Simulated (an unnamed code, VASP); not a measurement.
## HfS2 in two plane-wave programs

One calculation is typed for both programs; each brings its own data sets. How far apart do they land? The cell is taken from a series of runs on this material, whose earlier steps may have relaxed, scaled, displaced or heated it; both programs get it as it stands.

Program: the unnamed code. Level of theory: plane waves, with VASP 6.6.1 beside it; PBE with D3(BJ). Results are calculated unless marked as measured.

**1. The starting structure**

It takes space group P-3m1 (No. 164, trigonal). The conventional cell has a = 3.600 Å, b = 3.600 Å, c = 5.728 Å, α = 90.00°, β = 90.00°, γ = 120.00°. Nearest to S lie 3 Hf at 2.54 Å. Nearest to Hf lie 6 S at 2.54 Å. Farther neighbours and most contacts between anions are not listed.

Coordinates:

```cif
data_structure
_symmetry_space_group_name_H-M 'P 1'
_symmetry_Int_Tables_number 1
_cell_length_a 3.6004
_cell_length_b 3.6004
_cell_length_c 5.7281
_cell_angle_alpha 90.000
_cell_angle_beta 90.000
_cell_angle_gamma 120.000
_cell_volume 64.31
loop_
_atom_site_label
_atom_site_type_symbol
_atom_site_fract_x
_atom_site_fract_y
_atom_site_fract_z
_atom_site_occupancy
S1 S 0.66667 0.33333 0.74560 1
S2 S 0.33333 0.66667 0.25440 1
Hf3 Hf 0.00000 0.00000 0.00000 1
```

**2. VASP: zone-centre phonons, PBE with D3(BJ)**

Second derivatives magnify differences that forces hide, and they need a tight electronic threshold.

Lines of VASP's logs that name or quote its potential files are left out.

The input, INCAR:

```
SYSTEM = HfS2
PREC = Accurate
ENCUT = 500
EDIFF = 1E-08
NELM = 120
ISMEAR = 0
SIGMA = 0.01
LREAL = .FALSE.
ALGO = Normal
GGA = PE
IVDW = 12
NBANDS = 17
LASPH = .TRUE.
LORBIT = 11
LWAVE = .FALSE.
LCHARG = .FALSE.
ISIF = 2
IBRION = 6
NFREE = 2
POTIM = 0.015
NSW = 1
GGA_COMPAT = .FALSE.
EFERMI = MIDGAP
KPAR = 2
```

The input, POSCAR:

```
HfS2
1.0
    3.6004191267      0.0000000000      0.0000000000
   -1.8002095634      3.1180544280      0.0000000000
    0.0000000000      0.0000000000      5.7280992699
S Hf
2 1
Direct
    0.6666666667      0.3333333333      0.7456007546
    0.3333333333      0.6666666667      0.2543992454
    0.0000000000      0.0000000000      0.0000000000
```

The input, KPOINTS:

```
Automatic mesh
0
Gamma
9 9 6
0 0 0
```

Potentials, in the order of the species: S and Hf_pv (PBE family, release 64).

Run with:

```console
> mpirun -np 2 vasp_std
```

Numbers of over 12 decimals in the logs are rounded to 6 here.

The log of the run:

```text
[banner, memory and clock lines left out]
running    2 mpi-ranks, on    1 nodes
 distrk:  each k-point on    1 cores,    2 groups
 distr:  one band on    1 cores,    1 groups

 POSCAR found type information on POSCAR S Hf
 POSCAR found :  2 types and       3 ions
 LDA part: xc-table for (Slater+PW92), standard interpolation
 POSCAR, INCAR and KPOINTS ok, starting setup
 FFT: planning ... GRIDC
 FFT: planning ... GRID_SOFT
 FFT: planning ... GRID
 WAVECAR not read
 entering main loop
       N       E                     dE             d eps       ncg     rms          rms(c)
DAV:   1     0.896725878599E+02    0.89673E+02   -0.10851E+04  2108   0.112E+03
DAV:   2    -0.195822690064E+02   -0.10925E+03   -0.10668E+03  2777   0.239E+02
DAV:   3    -0.245508964354E+02   -0.49686E+01   -0.49557E+01  2797   0.452E+01
DAV:   4    -0.246071318218E+02   -0.56235E-01   -0.56208E-01  2937   0.558E+00
DAV:   5    -0.246082638928E+02   -0.11321E-02   -0.11319E-02  2936   0.730E-01    0.502E+01
DAV:   6    -0.229494716505E+02    0.16588E+01   -0.46577E+00  2433   0.105E+01    0.372E+01
DAV:   7    -0.229085969803E+02    0.40875E-01   -0.16311E+00  2831   0.745E+00    0.341E+00
DAV:   8    -0.228557799051E+02    0.52817E-01   -0.23863E-01  2551   0.286E+00    0.180E+00
DAV:   9    -0.228520406354E+02    0.37393E-02   -0.28853E-02  2751   0.100E+00    0.661E-01
DAV:  10    -0.228521921636E+02   -0.15153E-03   -0.30486E-03  2646   0.301E-01    0.336E-01
DAV:  11    -0.228522562549E+02   -0.64091E-04   -0.16582E-04  2840   0.873E-02    0.229E-01
DAV:  12    -0.228522439752E+02    0.12280E-04   -0.46445E-05  2612   0.368E-02    0.302E-02
DAV:  13    -0.228522455805E+02   -0.16052E-05   -0.55309E-06  2790   0.140E-02    0.371E-03
DAV:  14    -0.228522457511E+02   -0.17065E-06   -0.44179E-07  2770   0.394E-03    0.413E-03
DAV:  15    -0.228522457801E+02   -0.29027E-07   -0.47654E-08  2836   0.124E-03    0.146E-03
DAV:  16    -0.228522458078E+02   -0.27674E-07   -0.18345E-08  2366   0.777E-04    0.558E-04
DAV:  17    -0.228522457970E+02    0.10776E-07   -0.71486E-10  1401   0.156E-04    0.681E-04
DAV:  18    -0.228522457939E+02    0.31778E-08   -0.26590E-10  1245   0.881E-05
   1 F= -.23886149E+02 E0= -.23886149E+02  d E =0.000000E+00
[... from here on, the cycles between the ionic steps are left out ...]
   2 F= -.23885599E+02 E0= -.23885599E+02  d E =0.000000E+00
   3 F= -.23885599E+02 E0= -.23885599E+02  d E =0.000000E+00
   4 F= -.23885967E+02 E0= -.23885967E+02  d E =0.000000E+00
   5 F= -.23883935E+02 E0= -.23883935E+02  d E =0.000000E+00
   6 F= -.23885707E+02 E0= -.23885707E+02  d E =0.000000E+00
   7 F= -.23885707E+02 E0= -.23885707E+02  d E =0.000000E+00
   8 F= -.23884312E+02 E0= -.23884312E+02  d E =0.000000E+00
 Finite differences progress:
  Degree of freedom:   4/  4
  Displacement:        1/  2
  Total:               7/  8
 bond charge predicted
       N       E                     dE             d eps       ncg     rms          rms(c)
DAV:   1    -0.228376300571E+02    0.12778E-01   -0.26000E+00  2114   0.125E+01    0.973E-01
DAV:   2    -0.228504830593E+02   -0.12853E-01   -0.15064E-01  2583   0.268E+00    0.427E-01
DAV:   3    -0.228505097250E+02   -0.26666E-04   -0.22014E-03  2786   0.388E-01    0.240E-01
DAV:   4    -0.228504164133E+02    0.93312E-04   -0.31757E-04  2906   0.104E-01    0.132E-01
DAV:   5    -0.228504053358E+02    0.11077E-04   -0.10182E-04  2668   0.715E-02    0.683E-02
DAV:   6    -0.228504069499E+02   -0.16141E-05   -0.87934E-06  2833   0.210E-02    0.388E-02
DAV:   7    -0.228504079640E+02   -0.10141E-05   -0.99997E-06  2313   0.163E-02    0.179E-02
DAV:   8    -0.228504075412E+02    0.42280E-06   -0.15309E-06  2300   0.696E-03    0.790E-03
DAV:   9    -0.228504075573E+02   -0.16152E-07   -0.34422E-07  2681   0.307E-03    0.266E-03
DAV:  10    -0.228504075647E+02   -0.73442E-08   -0.97792E-09  1657   0.654E-04
   9 F= -.23884312E+02 E0= -.23884312E+02  d E =0.000000E+00
 Finite differences progress:
  Degree of freedom:   4/  4
  Displacement:        2/  2
  Total:               8/  8
```

OUTCAR, selected parts (step 2):

```text
ion  position               nearest neighbor table
   1  0.667  0.333  0.746-   3 2.54   3 2.54   3 2.54
   2  0.333  0.667  0.254-   3 2.54   3 2.54   3 2.54
   3  0.000  0.000  0.000-   1 2.54   2 2.54   1 2.54   2 2.54   1 2.54   2 2.54

  LATTYP: Found a hexagonal cell.
 ALAT       =     3.6004191267
 C/A-ratio  =     1.5909534608

 Subroutine GETGRP returns: Found 12 space group operations
 (whereof 12 operations were pure point group operations)

The static configuration has the point symmetry D_3d.

 Found     62 irreducible k-points:

   k-points           NKPTS =     62   k-points in BZ     NKDIM =     62   number of bands    NBANDS=     17

   dimension x,y,z NGX =    28 NGY =   28 NGZ =   42
   dimension x,y,z NGXF=    56 NGYF=   56 NGZF=   84

   ENCUT  =  500.0 eV  36.75 Ry    6.06 a.u.   6.56  6.56 10.44*2*pi/ulx,y,z

   NELECT =      22.0000    total number of electrons

 k-points in reciprocal lattice and weights: Automatic mesh
   0.00000000  0.00000000  0.00000000       0.002
   0.11111111  0.00000000  0.00000000       0.012
   0.22222222  0.00000000  0.00000000       0.012
   0.33333333  0.00000000  0.00000000       0.012
   0.44444444  0.00000000  0.00000000       0.012
   0.11111111  0.11111111  0.00000000       0.012
   0.22222222  0.11111111  0.00000000       0.025
   0.33333333  0.11111111  0.00000000       0.025
   0.44444444  0.11111111  0.00000000       0.012
[...]
0.33333333  0.22222222  0.50000000       0.025
   0.33333333  0.33333333  0.50000000       0.004

 Edisp (eV)   -1.03390

 average (electrostatic) potential at core
       1 -86.8728       2 -86.8034       3 -38.7974

 E-fermi :   4.2811

 k-point     1 :       0.0000    0.0000    0.0000
  band No.  band energies     occupation
    ...
      7       0.9348      2.00000
      8       0.9348      2.00000
      9       3.6509      2.00000
     10       3.6509      2.00000
     11       3.8523      2.00000
     12       5.6951      0.00000
     13       5.6951      0.00000
     14       6.2335      0.00000
     15       8.9837      0.00000
     16       8.9837      0.00000
    ...

 k-point     2 :       0.1111    0.0000    0.0000
  band No.  band energies     occupation
    ...
      7       0.7767      2.00000
      8       1.0091      2.00000
      9       2.7677      2.00000
     10       3.3043      2.00000
     11       3.7999      2.00000
     12       5.6768      0.00000
     13       6.0989      0.00000
     14       6.4585      0.00000
     15       8.6825      0.00000
     16       8.9942      0.00000
    ...

 k-point     3 :       0.2222    0.0000    0.0000
  band No.  band energies     occupation
    ...
      7       0.5171      2.00000
      8       1.1692      2.00000
      9       1.2905      2.00000
     10       2.7608      2.00000
     11       3.3551      2.00000
     12       5.3537      0.00000
     13       6.7639      0.00000
     14       6.9778      0.00000
     15       9.1013      0.00000
     16       9.2307      0.00000
    ...

 Edisp (eV)   -1.03390

  Total      -0.11672    -0.11672    -0.07938     0.00000     0.00000    -0.00000
  in kB      -2.90817    -2.90817    -1.97776     0.00000     0.00000    -0.00000
  external pressure =       -2.60 kB  Pullay stress =        0.00 kB

  energy-cutoff  :      500.00
  volume of cell :       64.31
      direct lattice vectors                 reciprocal lattice vectors
     3.600419127  0.000000000  0.000000000     0.277745442  0.160356405  0.000000000
    -1.800209563  3.118054428  0.000000000     0.000000000  0.320712811  0.000000000
     0.000000000  0.000000000  5.728099270     0.000000000  0.000000000  0.174577980

 POSITION                                       TOTAL-FORCE (eV/Angst)
 -----------------------------------------------------------------------------------
      1.80021      1.03935      4.27088        -0.000000      0.000000     -0.054743
     -0.00000      2.07870      1.45722        -0.000000     -0.000000     -0.188913
      0.00000      0.00000     -0.01500         0.000000      0.000000      0.243657
 -----------------------------------------------------------------------------------
    total drift:                                0.000001      0.000000      0.000361

  FREE ENERGIE OF THE ION-ELECTRON SYSTEM (eV)
  ---------------------------------------------------
  free  energy   TOTEN  =       -23.8843120625 eV

  energy  without entropy=      -23.8843120625  energy(sigma->0) =      -23.88431206

 Eigenvectors and eigenvalues of the dynamical matrix
 ----------------------------------------------------

   1 f  =    9.992428 THz    62.784278 2PiTHz  333.311528 cm-1    41.325344 meV
             X         Y         Z           dx          dy          dz
      1.800210  1.039351  4.270875     0.000000    0.000000    0.707107
     -0.000000  2.078703  1.457224     0.000000    0.000000   -0.707107
      0.000000  0.000000  0.000000    -0.000000   -0.000000    0.000000

   2 f  =    9.169496 THz    57.613646 2PiTHz  305.861480 cm-1    37.921973 meV
             X         Y         Z           dx          dy          dz
      1.800210  1.039351  4.270875    -0.000000   -0.000000    0.606428
     -0.000000  2.078703  1.457224    -0.000000   -0.000000    0.606428
      0.000000  0.000000  0.000000    -0.000000    0.000000   -0.514287

   3 f  =    7.712882 THz    48.461469 2PiTHz  257.274062 cm-1    31.897904 meV
             X         Y         Z           dx          dy          dz
      1.800210  1.039351  4.270875     0.467091   -0.530873    0.000000
     -0.000000  2.078703  1.457224    -0.467091    0.530873   -0.000000
      0.000000  0.000000  0.000000    -0.000000    0.000000    0.000000

   4 f  =    7.712882 THz    48.461469 2PiTHz  257.274062 cm-1    31.897904 meV
             X         Y         Z           dx          dy          dz
      1.800210  1.039351  4.270875     0.530873    0.467091    0.000000
     -0.000000  2.078703  1.457224    -0.530873   -0.467091   -0.000000
      0.000000  0.000000  0.000000     0.000000   -0.000000    0.000000

   5 f  =    4.488064 THz    28.199337 2PiTHz  149.705696 cm-1    18.561132 meV
             X         Y         Z           dx          dy          dz
      1.800210  1.039351  4.270875    -0.400465    0.455150   -0.000000
     -0.000000  2.078703  1.457224    -0.400465    0.455150    0.000000
      0.000000  0.000000  0.000000     0.340004   -0.386433    0.000000

   6 f  =    4.488064 THz    28.199337 2PiTHz  149.705696 cm-1    18.561132 meV
             X         Y         Z           dx          dy          dz
      1.800210  1.039351  4.270875     0.455150    0.400465   -0.000000
     -0.000000  2.078703  1.457224     0.455150    0.400465    0.000000
      0.000000  0.000000  0.000000    -0.386433   -0.340004    0.000000

   7 f/i=    0.001689 THz     0.010612 2PiTHz    0.056335 cm-1     0.006985 meV
             X         Y         Z           dx          dy          dz
      1.800210  1.039351  4.270875     0.000000    0.000000   -0.363656
     -0.000000  2.078703  1.457224     0.000000    0.000000   -0.363656
      0.000000  0.000000  0.000000     0.000000    0.000000   -0.857618

   8 f/i=    0.003074 THz     0.019312 2PiTHz    0.102527 cm-1     0.012712 meV
             X         Y         Z           dx          dy          dz
      1.800210  1.039351  4.270875    -0.362943   -0.027190   -0.000000
     -0.000000  2.078703  1.457224    -0.362943   -0.027190    0.000000
      0.000000  0.000000  0.000000    -0.854965   -0.064049    0.000000

   9 f/i=    0.003074 THz     0.019312 2PiTHz    0.102527 cm-1     0.012712 meV
             X         Y         Z           dx          dy          dz
      1.800210  1.039351  4.270875    -0.027190    0.362943    0.000000
     -0.000000  2.078703  1.457224    -0.027190    0.362943   -0.000000
      0.000000  0.000000  0.000000    -0.064049    0.854965    0.000000

 ELASTIC MODULI CONTR FROM IONIC RELAXATION (kBar)
 Direction    XX          YY          ZZ          XY          YZ          ZX
 --------------------------------------------------------------------------------
 XX        -465.7010   -302.7546   -618.2550      0.0000    245.1162     -0.0000
 YY        -302.7546   -465.7010   -618.2550      0.0000   -245.1162      0.0000
 ZZ        -618.2550   -618.2550   -994.8247      0.0000     -0.0000      0.0000
 XY           0.0000      0.0000      0.0000    -81.4732      0.0000    245.1160
 YZ         245.1162   -245.1162     -0.0000      0.0000   -737.4441      0.0000
 ZX          -0.0000      0.0000      0.0000    245.1160      0.0000   -737.4432
 --------------------------------------------------------------------------------

 total charge
# of ion       s       p       d       tot
------------------------------------------
    1        1.344   2.430   0.000   3.773
    2        1.344   2.430   0.000   3.773
    3        0.312   6.535   1.453   8.300
--------------------------------------------------
tot          2.999  11.395   1.453  15.847

[... 3 further parts left out ...]
```

Levels, forces or a CONTCAR printed for this step are those of its last displaced cell, not of the structure at rest.

[end of part 1 of 2]

[Lines on the potential files, build, host, timing and source positions are cut from VASP's logs without a mark.]

[Logs are printed without paths, hosts, clocks, repeated set-up lines and the standing remarks that a program may print on its own settings, such as how far it seeks lower states.]

[Hosts, paths, dates, database ids (printed as entryN), source tags and the programs' standing remarks are cut or masked in the printed files.]

[VASP runs that did not converge can be left out without a line of their own.]
